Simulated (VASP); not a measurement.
# Settings for NaCl: relaxation of the cell

NaCl, Fm-3m (no. 225), 2 atoms in the cell. HSE06; PAW potentials Cl, Na_pv (PBE set). VASP 6.6.1. The cell is changed on purpose: volume scaled by 1.03.

Wanted: cell volume within 0.2 %; lattice lengths within 0.1 %; shortest distances from each atom, periodic images included within 0.005 Å.

What the run is for: cell; Accuracy asked: standard.

The series start from Plane-wave cutoff (eV): 390; k-point mesh: 4 × 4 × 4; Relaxation passes: 2; Ionic threshold (EDIFFG): -0.005; FFT grid for exact exchange (PRECFOCK): Normal. Each series keeps the choices made before it, and each single choice may use up half of a tolerance. Times cover all steps of a run.

## Plane-wave cutoff (eV)

| Plane-wave cutoff (eV) | Cell volume (Å³) | Lattice lengths, largest deviation against the largest value | Shortest distances from each atom, periodic images included, largest deviation (Å) |
|---|---|---|---|
| 260 | 42.22 | 2.3 % | 0.0639 |
| 340 | 45.09 | 0.099 % | 0.0028 |
| 390 | 44.93 | 0.21 % | 0.0060 |
| 470 | 45.06 | 0.12 % | 0.0034 |
| 590 (reference) | 45.22 | 0 % | 0.0000 |

Chosen: 590; the next looser run is off by more than half of the tolerance, so convergence isn't shown beyond this value.

## k-point mesh

| k-point mesh | Cell volume (Å³) | Lattice lengths, largest deviation against the largest value | Shortest distances from each atom, periodic images included, largest deviation (Å) | Time (s) |
|---|---|---|---|---|
| 2 × 2 × 2 | 47.76 | 1.9 % | 0.0524 | 42 |
| 4 × 4 × 4 | 45.22 | 0.016 % | 0.0004 | 237 |
| 6 × 6 × 6 (reference) | 45.2 | 0 % | 0.0000 | 1335 |

Chosen: 4 × 4 × 4, the loosest value from which every tighter one stays within half of the tolerance.

## Relaxation passes

| Relaxation passes | Cell volume (Å³) | Lattice lengths, largest deviation against the largest value | Shortest distances from each atom, periodic images included, largest deviation (Å) |
|---|---|---|---|
| 1 | 45.22 | 0 % | 0.0000 |
| 2 (reference) | 45.22 | 0 % | 0.0000 |

Chosen: 1.

## Ionic threshold (EDIFFG)

| Ionic threshold (EDIFFG) | Cell volume (Å³) | Lattice lengths, largest deviation against the largest value | Shortest distances from each atom, periodic images included, largest deviation (Å) |
|---|---|---|---|
| -0.05 | 44.93 | 0.24 % | 0.0069 |
| -0.02 | 45.11 | 0.12 % | 0.0033 |
| -0.01 | 45.22 | 0.033 % | 0.0009 |
| -0.005 | 45.22 | 0.033 % | 0.0009 |
| -0.002 (reference) | 45.26 | 0 % | 0.0000 |

Chosen: -0.002; the next looser run is off by more than half of the tolerance, so convergence isn't shown beyond this value.

## FFT grid for exact exchange (PRECFOCK)

| FFT grid for exact exchange (PRECFOCK) | Cell volume (Å³) | Lattice lengths, largest deviation against the largest value | Shortest distances from each atom, periodic images included, largest deviation (Å) |
|---|---|---|---|
| Fast | 45.28 | 0.0083 % | 0.0002 |
| Normal | 45.26 | 0 % | 0.0000 |
| Accurate (reference) | 45.26 | 0 % | 0.0000 |

Chosen: Fast.

## All choices together

| Input | Cell volume (Å³) | Lattice lengths, largest deviation against the largest value | Shortest distances from each atom, periodic images included, largest deviation (Å) |
|---|---|---|---|
| the program's defaults (naive) | 42.44 | 2.1 % | 0.0590 |
| chosen settings | 45.28 | 0.049 % | 0.0014 |
| reference settings throughout | 45.21 | 0 % | 0.0000 |

The chosen settings stay within the tolerance of the reference run, but the reference itself isn't shown to be converged in: Plane-wave cutoff (eV), Ionic threshold (EDIFFG).

Values of the reference run: Lattice lengths: 3.999, 3.999, 3.999 Å; Shortest distances from each atom, periodic images included: 2.827, 2.827, 2.827, 2.827, 2.827, 2.827, 2.827, 2.827 Å.

## The input

INCAR.step1:
```
  ALGO = Normal
  EDIFF = 1E-5
  EDIFFG = -0.002
  EFERMI = MIDGAP
  ENCUT = 590
  GGA = PE
  GGA_COMPAT = F
  ISIF = 2
  ISMEAR = 0
  KPAR = 2
  LASPH = T
  LCHARG = F
  LREAL = F
  LWAVE = T
  NELM = 120
  PREC = Accurate
  SIGMA = 0.03
```

INCAR.step2, as INCAR.step1 but for:
```
- EDIFF = 1E-5
- ISIF = 2
+ EDIFF = 1E-7
+ HFSCREEN = 0.2
+ IBRION = 2
+ ISIF = 3
+ LHFCALC = T
+ NELMIN = 4
+ NSW = 80
+ PRECFOCK = Fast
```

INCAR.step3, as INCAR.step2 but for:
```
- EDIFFG = -0.002
- IBRION = 2
- ISIF = 3
- LWAVE = T
- NELMIN = 4
- NSW = 80
+ ISIF = 2
+ LWAVE = F
```

KPOINTS:
```
Automatic mesh
0
Gamma
  4 4 4
  0 0 0
```

POSCAR.step1:
```
NaCl
1.0
    0.0000000000      2.8217290092      2.8217290092
    2.8217290092      0.0000000000      2.8217290092
    2.8217290092      2.8217290092      0.0000000000
Cl Na
1 1
Direct
    0.5000000000      0.5000000000      0.5000000000
    0.0000000000      0.0000000000      0.0000000000
```

Commands (each step's output is kept before the next begins):
```
cat potpaw_PBE.64/Cl/POTCAR potpaw_PBE.64/Na_pv/POTCAR > POTCAR
cp INCAR.step1 INCAR
cp POSCAR.step1 POSCAR
mpirun -np 2 vasp_std > vasp.out
cp INCAR.step2 INCAR
mpirun -np 2 vasp_std > vasp.out
cp CONTCAR POSCAR
cp INCAR.step3 INCAR
mpirun -np 2 vasp_std > vasp.out
```

The chosen input took VASP 6.6.1 130 s on 2 cores (Intel Xeon Platinum 8488C (Sapphire Rapids)), a shared host.
